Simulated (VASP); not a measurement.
# Cs2NaScCl6 (I4/m) in VASP: notebook

The runs below take Cs2NaScCl6 through single point, with PBEsol.

Everything below comes from runs of VASP 6.6.1. Logs are shortened: lines on timing, memory, paths and dates and some standing lists are left out, and cuts for length are marked.

## Step 1: The cell of the first run

It takes space group I4/m (No. 87, tetragonal). Conventional cell: a = 7.369 Å, b = 7.369 Å, c = 10.421 Å, α = 90.00°, β = 90.00°, γ = 90.00°. Cs (site symmetry -4) has 12 Cl at 3.45 to 3.94 Å and 4 Na at 4.51 Å and 4 Sc at 4.51 Å within 4.6 Å. Within 3.6 Å of Na (site symmetry 4/m) lie 6 Cl at 2.74 to 2.76 Å. Within 3.3 Å of Sc (site symmetry 4/m) lie 6 Cl at 2.47 to 2.50 Å. Cl (site symmetry m) has 1 Sc at 2.50 Å and 1 Na at 2.76 Å within 3.3 Å. Cl (site symmetry 4) has 1 Sc at 2.47 Å and 1 Na at 2.74 Å within 3.3 Å.

## Step 2: Single point, PBEsol (atoms displaced along a vibrational mode)

INCAR reads:

```
SYSTEM = Cs2NaScCl6
PREC = Accurate
ENCUT = 520
EDIFF = 1E-7
ISMEAR = 0
SIGMA = 0.05
LREAL = .FALSE.
LASPH = .TRUE.
NELM = 60
ALGO = Normal
ISIF = 2
LWAVE = .FALSE.
LCHARG = .FALSE.
GGA = PS
NBANDS = 50
```

KPOINTS reads:

```
regular mesh
0
G
  4 4 4
  0 0 0
```

POSCAR reads:

```
Cs2NaScCl6
1.0
    0.0000000000      5.2105219256      5.2105219256
    5.2105219256      0.0000000000      5.2105219256
    5.2105219256      5.2105219256      0.0000000000
Cs Na Sc Cl
2 1 1 6
Direct
    0.7500000000      0.7500000000      0.7500000000
    0.2500000000      0.2500000000      0.2500000000
    0.5000000000      0.5000000000      0.5000000000
    0.0000000000      0.0000000000      0.0000000000
    0.7293142911      0.2035139351      0.2706857089
    0.2035139351      0.2706857089      0.7964860649
    0.2706857089      0.7964860649      0.7293142911
    0.2370998220      0.7629001780      0.2370998220
    0.7629001780      0.2370998220      0.7629001780
    0.7964860649      0.7293142911      0.2035139351
```

Potentials or basis: VASP PAW PBE potentials, release 64 (Cs_sv, Na_pv, Sc_sv, Cl).

Run with:

```bash
$ cat potpaw_PBE.64/Cs_sv/POTCAR potpaw_PBE.64/Na_pv/POTCAR potpaw_PBE.64/Sc_sv/POTCAR potpaw_PBE.64/Cl/POTCAR > POTCAR
$ mpirun -np 1 vasp_std > vasp.out
```

OUTCAR:

```text
SYSTEM = Cs2NaScCl6
   PREC = Accurate
   ENCUT = 520
   EDIFF = 1E-7
   ISMEAR = 0
   LREAL = .FALSE.
   LASPH = .TRUE.
   NELM = 60
   ISIF = 2
   GGA = PS

 ion  position               nearest neighbor table
   1  0.750  0.750  0.750-
   2  0.250  0.250  0.250-
   3  0.500  0.500  0.500-
   4  0.000  0.000  0.000-   8 2.47   9 2.47   7 2.50   5 2.50   6 2.50  10 2.50
   5  0.729  0.204  0.271-   4 2.50
   6  0.204  0.271  0.796-   4 2.50
   7  0.271  0.796  0.729-   4 2.50
   8  0.237  0.763  0.237-   4 2.47
   9  0.763  0.237  0.763-   4 2.47
  10  0.796  0.729  0.204-   4 2.50

  LATTYP: Found a face centered cubic cell.
 ALAT       =    10.4210438512

  Lattice vectors:

 A1 = (   0.0000000000,   5.2105219256,   5.2105219256)
 A2 = (   5.2105219256,   0.0000000000,   5.2105219256)
 A3 = (   5.2105219256,   5.2105219256,   0.0000000000)

Analysis of symmetry for initial positions (statically):
=====================================================================
 Subroutine PRICEL returns:
 Original cell was already a primitive cell.

 Routine SETGRP: Setting up the symmetry group for a
 face centered cubic supercell.

 Subroutine GETGRP returns: Found  8 space group operations
 (whereof  8 operations were pure point group operations)
 out of a pool of 48 trial point group operations.

The static configuration has the point symmetry C_4h.

Analysis of symmetry for dynamics (positions and initial velocities):
=====================================================================
 Subroutine PRICEL returns:
 Original cell was already a primitive cell.

 Routine SETGRP: Setting up the symmetry group for a
 face centered cubic supercell.

 Subroutine GETGRP returns: Found  8 space group operations
 (whereof  8 operations were pure point group operations)
 out of a pool of 48 trial point group operations.

The dynamic configuration has the point symmetry C_4h.

 Subroutine INISYM returns: Found  8 space group operations
 (whereof  8 operations are pure point group operations),
 and found     1 'primitive' translations

----------------------------------------------------------------------------------------

                                     Primitive cell

  volume of cell :     282.9265

  direct lattice vectors                    reciprocal lattice vectors
     0.000000000  5.210521926  5.210521926    -0.095959677  0.095959677  0.095959677
     5.210521926  0.000000000  5.210521926     0.095959677 -0.095959677  0.095959677
     5.210521926  5.210521926  0.000000000     0.095959677  0.095959677 -0.095959677

  length of vectors
     7.368790774  7.368790774  7.368790774     0.166207036  0.166207036  0.166207036

  position of ions in fractional coordinates (direct lattice)
     0.750000000  0.750000000  0.750000000
     0.250000000  0.250000000  0.250000000
     0.500000000  0.500000000  0.500000000
     0.000000000  0.000000000  0.000000000
     0.729314291  0.203513935  0.270685709
     0.203513935  0.270685709  0.796486065
     0.270685709  0.796486065  0.729314291
     0.237099822  0.762900178  0.237099822
     0.762900178  0.237099822  0.762900178
     0.796486065  0.729314291  0.203513935

  ion indices of the primitive-cell ions
   primitive index   ion index
                 1           1
                 2           2
                 3           3
                 4           4
                 5           5
                 6           6
                 7           7
                 8           8
                 9           9
                10          10

----------------------------------------------------------------------------------------

 KPOINTS: regular mesh

Automatic generation of k-mesh.
 Grid dimensions read from file:
 generate k-points for:    4    4    4

 Generating k-lattice:

  Cartesian coordinates                     Fractional coordinates (reciprocal lattice)
    -0.023989919  0.023989919  0.023989919     0.250000000  0.000000000  0.000000000
     0.023989919 -0.023989919  0.023989919     0.000000000  0.250000000  0.000000000
     0.023989919  0.023989919 -0.023989919     0.000000000  0.000000000  0.250000000

  Length of vectors
     0.041551759  0.041551759  0.041551759

  Shift w.r.t. Gamma in fractional coordinates (k-lattice)
     0.000000000  0.000000000  0.000000000

 Subroutine IBZKPT returns following result:
 ===========================================

 Found     14 irreducible k-points:

 Following reciprocal coordinates:
            Coordinates               Weight
  0.000000  0.000000  0.000000      1.000000
  0.250000  0.000000  0.000000      8.000000
  0.500000  0.000000  0.000000      4.000000
  0.250000  0.250000  0.000000      4.000000
  0.250000  0.000000  0.250000      2.000000
  0.500000  0.250000  0.000000      8.000000
  0.250000  0.000000  0.500000      8.000000
  0.250000  0.500000  0.000000      8.000000
 -0.250000  0.250000  0.000000      8.000000
[... 50 lines left out ...]
   AEXX    =    0.0000 exact exchange contribution
   IVDW    =     0    specifies the selected vdW correction
   LEPSILON=     F    determine dielectric tensor
   LRPA    =     F    only Hartree local field effects (RPA)
 non-spin polarized calculation
 Gauss-broadening in eV      SIGMA  =   0.05
  energy-cutoff  :      520.00
  volume of cell :      282.93
 maximum number of plane-waves:      7648
 NGX is ok and might be reduce to    56
   NGX = 27   NGY = 27   NGZ = 27

 number of electron      78.0000006 magnetization

 Free energy of the ion-electron system (eV)
  ---------------------------------------------------
  ext. energy  EPLUGINS =         0.00000000
  ---------------------------------------------------
  free energy    TOTEN  =       -42.69567863 eV

  energy without entropy =      -42.69567863  energy(sigma->0) =      -42.69567863

 E-fermi :  -0.0215     XC(G=0):  -8.5608

 val. band max:       -0.3113164068   @ k =   0.5000   0.5000   0.0000
 cond. band min:       3.6523758958   @ k =   0.5000   0.5000   0.0000
 fundamental gap:      3.9636923025
 Fermi energy:        -0.0214798678

 k-point     1 :       0.0000    0.0000    0.0000
  band No.  band energies     occupation
      1     -48.2118      2.00000
      2     -26.9261      2.00000
      3     -26.9199      2.00000
      4     -26.9199      2.00000
      5     -21.3565      2.00000
      6     -21.3534      2.00000
[... 42 lines left out ...]
     49       6.6590      0.00000
     50       6.6590      0.00000

 k-point     2 :       0.2500    0.0000    0.0000
  band No.  band energies     occupation
      1     -48.2118      2.00000
      2     -26.9261      2.00000
      3     -26.9199      2.00000
      4     -26.9199      2.00000
      5     -21.3565      2.00000
      6     -21.3534      2.00000
[... 42 lines left out ...]
     49       7.1052      0.00000
     50       7.1406      0.00000

 k-point     3 :       0.5000    0.0000    0.0000
  band No.  band energies     occupation
      1     -48.2118      2.00000
      2     -26.9261      2.00000
      3     -26.9199      2.00000
      4     -26.9199      2.00000
      5     -21.3565      2.00000
      6     -21.3535      2.00000
[... 42 lines left out ...]
     49       7.3788      0.00000
     50       7.4073      0.00000

 k-point     4 :       0.2500    0.2500    0.0000
  band No.  band energies     occupation
      1     -48.2118      2.00000
      2     -26.9261      2.00000
      3     -26.9199      2.00000
      4     -26.9199      2.00000
      5     -21.3565      2.00000
      6     -21.3534      2.00000
[... 469 lines left out ...]
 k-point    13 :      -0.2500    0.5000    0.2500
  band No.  band energies     occupation
      1     -48.2118      2.00000
      2     -26.9261      2.00000
      3     -26.9199      2.00000
      4     -26.9199      2.00000
      5     -21.3565      2.00000
      6     -21.3534      2.00000
[... 42 lines left out ...]
     49       7.8806      0.00000
     50       7.8888      0.00000

 k-point    14 :       0.2500   -0.2500    0.5000
  band No.  band energies     occupation
      1     -48.2118      2.00000
      2     -26.9261      2.00000
      3     -26.9199      2.00000
      4     -26.9199      2.00000
      5     -21.3565      2.00000
      6     -21.3534      2.00000
[... 42 lines left out ...]
     49       7.8547      0.00000
     50       7.9856      0.00000

------------------------ aborting loop because EDIFF is reached ----------------------------------------

  FORCE on cell =-STRESS in cart. coord.  units (eV):
  Direction    XX          YY          ZZ          XY          YZ          ZX
  --------------------------------------------------------------------------------------
  -------------------------------------------------------------------------------------
  Total       -0.5423209      0.8753749     -0.5423209      0.0000000      0.0000000      0.0000002
  in kB       -3.0710951      4.9571376     -3.0710951      0.0000000      0.0000000      0.0000009
  external PRESSURE =      -0.3950176 kB  Pullay stress =       0.0000000 kB

 VOLUME and BASIS-vectors are now :
 -----------------------------------------------------------------------------
  energy-cutoff  :      520.00
  volume of cell :      282.93
      direct lattice vectors                 reciprocal lattice vectors
     0.000000000  5.210521926  5.210521926    -0.095959677  0.095959677  0.095959677
     5.210521926  0.000000000  5.210521926     0.095959677 -0.095959677  0.095959677
     5.210521926  5.210521926  0.000000000     0.095959677  0.095959677 -0.095959677

 POSITION                                       TOTAL-FORCE (eV/Angst)
 -----------------------------------------------------------------------------------
      7.81578      7.81578      7.81578        -0.000000     -0.000000     -0.000000
      2.60526      2.60526      2.60526         0.000000     -0.000000      0.000000
      5.21052      5.21052      5.21052        -0.000000     -0.000000      0.000000
      0.00000      0.00000      0.00000         0.000000     -0.000000      0.000000
      2.47083      5.21052      4.86052        -0.126093     -0.000000      0.113579
      5.56052      5.21052      2.47083        -0.113579     -0.000000     -0.126093
      7.95022      5.21052      5.56052         0.126093     -0.000000     -0.113579
      5.21052      2.47083      5.21052         0.000000     -0.034016      0.000000
      5.21052      7.95022      5.21052         0.000000      0.034016      0.000000
      4.86052      5.21052      7.95022         0.113579     -0.000000      0.126093
 -----------------------------------------------------------------------------------
    total drift:                               -0.000000      0.000000      0.000000

  FREE ENERGIE OF THE ION-ELECTRON SYSTEM (eV)
  ---------------------------------------------------
  free  energy   TOTEN  =       -42.6956786305 eV

  energy  without entropy=      -42.6956786305  energy(sigma->0) =      -42.69567863
```

It took 4.2 min on 1 thread of Intel Xeon Platinum 8488C (Sapphire Rapids), shared host; peak memory 0.52 GiB.

Results:

* Free energy: -42.6957 eV
* Pressure: 0.0 GPa
* Largest force: 0.170 eV/Å
* Band gap on the k mesh: 3.96 eV

Forces on the atoms (eV/Å):
```
Cs   0.000  0.000  0.000
Cs   0.000  0.000  0.000
Na   0.000  0.000  0.000
Sc   0.000  0.000  0.000
Cl  -0.126  0.000  0.114
Cl  -0.114  0.000 -0.126
Cl   0.126  0.000 -0.114
Cl   0.000 -0.034  0.000
Cl   0.000  0.034  0.000
Cl   0.114  0.000  0.126
```

Caveat: the cell differs from its parent crystal (atoms displaced along a vibrational mode); the PAW data sets were made with another functional, which shifts forces and pressure a little; spin-orbit coupling is left out, which moves the levels of the heavy elements. A k mesh can miss the band edges.

## Step 3: Single point, PBEsol (atoms displaced along a vibrational mode)

INCAR reads:

```
  ALGO = Normal
  EDIFF = 1E-6
  ENCUT = 520
  GGA = PS
  ISIF = 2
  ISMEAR = 0
  LASPH = T
  LCHARG = F
  LREAL = F
  LWAVE = F
  NBANDS = 50
  NELM = 100
  PREC = Accurate
  SIGMA = 0.05
```

KPOINTS reads:

```
k-points
0
Gamma
  4 4 4
```

POSCAR reads:

```
Cs2NaScCl6
1.0
    0.0000000000      5.2105219256      5.2105219256
    5.2105219256      0.0000000000      5.2105219256
    5.2105219256      5.2105219256      0.0000000000
Cs Na Sc Cl
2 1 1 6
Direct
    0.7500000000      0.7500000000      0.7500000000
    0.2500000000      0.2500000000      0.2500000000
    0.5000000000      0.5000000000      0.5000000000
    0.0000000000      0.0000000000      0.0000000000
    0.7389102588      0.2131099028      0.2610897412
    0.2131099028      0.2610897412      0.7868900972
    0.2610897412      0.7868900972      0.7389102588
    0.2370998220      0.7629001780      0.2370998220
    0.7629001780      0.2370998220      0.7629001780
    0.7868900972      0.7389102588      0.2131099028
```

Potentials or basis: VASP PAW PBE potentials, release 64 (Cs_sv, Na_pv, Sc_sv, Cl).

Run with:

```bash
$ cat potpaw_PBE.64/Cs_sv/POTCAR potpaw_PBE.64/Na_pv/POTCAR potpaw_PBE.64/Sc_sv/POTCAR potpaw_PBE.64/Cl/POTCAR > POTCAR
$ mpirun -np 1 vasp_std > vasp.out
```

It took 3.2 min on 1 thread of Intel Xeon Platinum 8488C (Sapphire Rapids), shared host; peak memory 0.53 GiB.

It converged, with:

- Free energy: -42.7297 eV
- Pressure: 0.0 GPa
- Largest force: 0.081 eV/Å
- Band gap on the k mesh: 3.97 eV

Forces in eV/Å, atoms in the order of the input:
```
Cs   0.000  0.000  0.000
Cs   0.000  0.000  0.000
Na   0.000  0.000  0.000
Sc   0.000  0.000  0.000
Cl  -0.055  0.000  0.060
Cl  -0.060  0.000 -0.055
Cl   0.055  0.000 -0.060
Cl   0.000 -0.006  0.000
Cl   0.000  0.006  0.000
Cl   0.060  0.000  0.055
```

Stress tensor (GPa, compression positive):
```
-0.14  0.00  0.00
 0.00  0.26  0.00
 0.00  0.00 -0.14
```

Levels at points of the mesh, in eV from the valence-band top:
| k point | band 35 | band 36 | band 37 | band 38 | band 39 | band 40 | band 41 | band 42 | band 43 | band 44 |
| --- | --- | --- | --- | --- | --- | --- | --- | --- | --- | --- |
| (0.00, 0.00, 0.00) | -0.20 | -0.19 | -0.06 | 0.00 | 0.00 | 3.98 | 3.98 | 3.99 | 5.64 | 5.78 |
| (0.50, 0.00, 0.00) | -0.33 | -0.31 | -0.28 | -0.24 | -0.20 | 4.07 | 4.11 | 4.15 | 5.60 | 5.63 |
| (0.50, 0.50, 0.00) | -0.57 | -0.53 | -0.44 | -0.44 | 0.00 | 3.97 | 4.24 | 4.27 | 5.07 | 5.82 |
| (0.50, 0.00, 0.50) | -0.58 | -0.58 | -0.41 | -0.41 | -0.01 | 3.98 | 4.27 | 4.27 | 5.06 | 5.78 |

Caveat: the cell differs from its parent crystal (atoms displaced along a vibrational mode); the PAW data sets were made with another functional, which shifts forces and pressure a little; spin-orbit coupling is left out, which moves the levels of the heavy elements.

## Step 4: Single point, PBEsol (atoms displaced along a vibrational mode)

INCAR reads:

```
PREC     = Accurate       # precision mode
ENCUT    = 520            # plane-wave cutoff, eV
EDIFF    = 1E-6           # SCF threshold, eV
ISMEAR   = 0              # smearing method
SIGMA    = 0.05           # smearing width, eV
LREAL    = F              # projectors in reciprocal space
LASPH    = T              # aspherical terms in the spheres
NELM     = 60             # most SCF steps
ALGO     = Normal         # electronic algorithm
ISIF     = 2              # what is computed and relaxed
LWAVE    = F              # write WAVECAR
LCHARG   = F              # write CHGCAR
GGA      = PS             # functional
NBANDS   = 50             # bands
```

KPOINTS reads:

```
regular mesh
0
Gamma
  4 4 4
```

POSCAR reads:

```
Cs2NaScCl6
1.0
    0.0000000000      5.2105219256      5.2105219256
    5.2105219256      0.0000000000      5.2105219256
    5.2105219256      5.2105219256      0.0000000000
Cs Na Sc Cl
2 1 1 6
Direct
    0.7500000000      0.7500000000      0.7500000000
    0.2500000000      0.2500000000      0.2500000000
    0.5000000000      0.5000000000      0.5000000000
    0.0000000000      0.0000000000      0.0000000000
    0.7485062265      0.2227058705      0.2514937735
    0.2227058705      0.2514937735      0.7772941295
    0.2514937735      0.7772941295      0.7485062265
    0.2370998220      0.7629001780      0.2370998220
    0.7629001780      0.2370998220      0.7629001780
    0.7772941295      0.7485062265      0.2227058705
```

Run with:

```bash
$ cat potpaw_PBE.64/Cs_sv/POTCAR potpaw_PBE.64/Na_pv/POTCAR potpaw_PBE.64/Sc_sv/POTCAR potpaw_PBE.64/Cl/POTCAR > POTCAR
$ mpirun -np 1 vasp_std > vasp.out
```

Wall time 3.2 min (1 thread of Intel Xeon Platinum 8488C (Sapphire Rapids), shared host); peak memory 0.53 GiB.

It converged, with:

```yaml
Free_energy: -42.7466 eV
Pressure: 0.0 GPa
Largest_force: 0.028 eV/Å
Band_gap_on_the_k_mesh: 3.97 eV (least direct gap 3.98 eV)
```

Forces in eV/Å, atoms in the order of the input:
```
Cs   0.000  0.000  0.000
Cs   0.000  0.000  0.000
Na   0.000  0.000  0.000
Sc   0.000  0.000  0.000
Cl  -0.005  0.000  0.027
Cl  -0.027  0.000 -0.005
Cl   0.005  0.000 -0.027
Cl   0.000  0.013  0.000
Cl   0.000 -0.013  0.000
Cl   0.027  0.000  0.005
```

Stress tensor (GPa, compression positive):
```
-0.03  0.00  0.00
 0.00  0.12  0.00
 0.00  0.00 -0.03
```

Levels at points of the mesh, in eV from the valence-band top:
| k point | band 37 | band 38 | band 39 | band 40 | band 41 | band 42 |
| --- | --- | --- | --- | --- | --- | --- |
| (0.00, 0.00, 0.00) | -0.02 | 0.00 | 0.00 | 3.98 | 3.98 | 3.98 |
| (0.50, 0.00, 0.00) | -0.30 | -0.26 | -0.22 | 4.07 | 4.12 | 4.14 |
| (0.50, 0.50, 0.00) | -0.45 | -0.45 | -0.01 | 3.97 | 4.27 | 4.28 |
| (0.50, 0.00, 0.50) | -0.44 | -0.44 | -0.02 | 3.97 | 4.28 | 4.28 |

Caveat: the cell differs from its parent crystal (atoms displaced along a vibrational mode); the PAW data sets were made with another functional, which shifts forces and pressure a little; spin-orbit coupling is left out, which moves the levels of the heavy elements.

## Step 5: Overview

| cell | gap on the mesh (eV) | pressure (GPa) | largest force (eV/Å) |
| --- | --- | --- | --- |
| as given, atomic positions A | 3.96 | 0.0 | 0.17 |
| as given, atomic positions B | 3.97 | 0.0 | 0.08 |
| as given, atomic positions C | 3.97 | 0.0 | 0.03 |

Alike in all rows: task single point; level PBEsol; potentials or basis VASP PAW PBE potentials, release 64 (Cs_sv, Na_pv, Sc_sv, Cl); no spin polarisation; k mesh 4 × 4 × 4; cutoff (eV) 520; smearing gaussian 0.05 eV.

Caveats: the PAW data sets were made with another functional, which shifts forces and pressure a little; spin-orbit coupling is left out, which moves the levels of the heavy elements.

Total energies depend on the potentials used, so only differences within one code and one set of settings carry meaning.
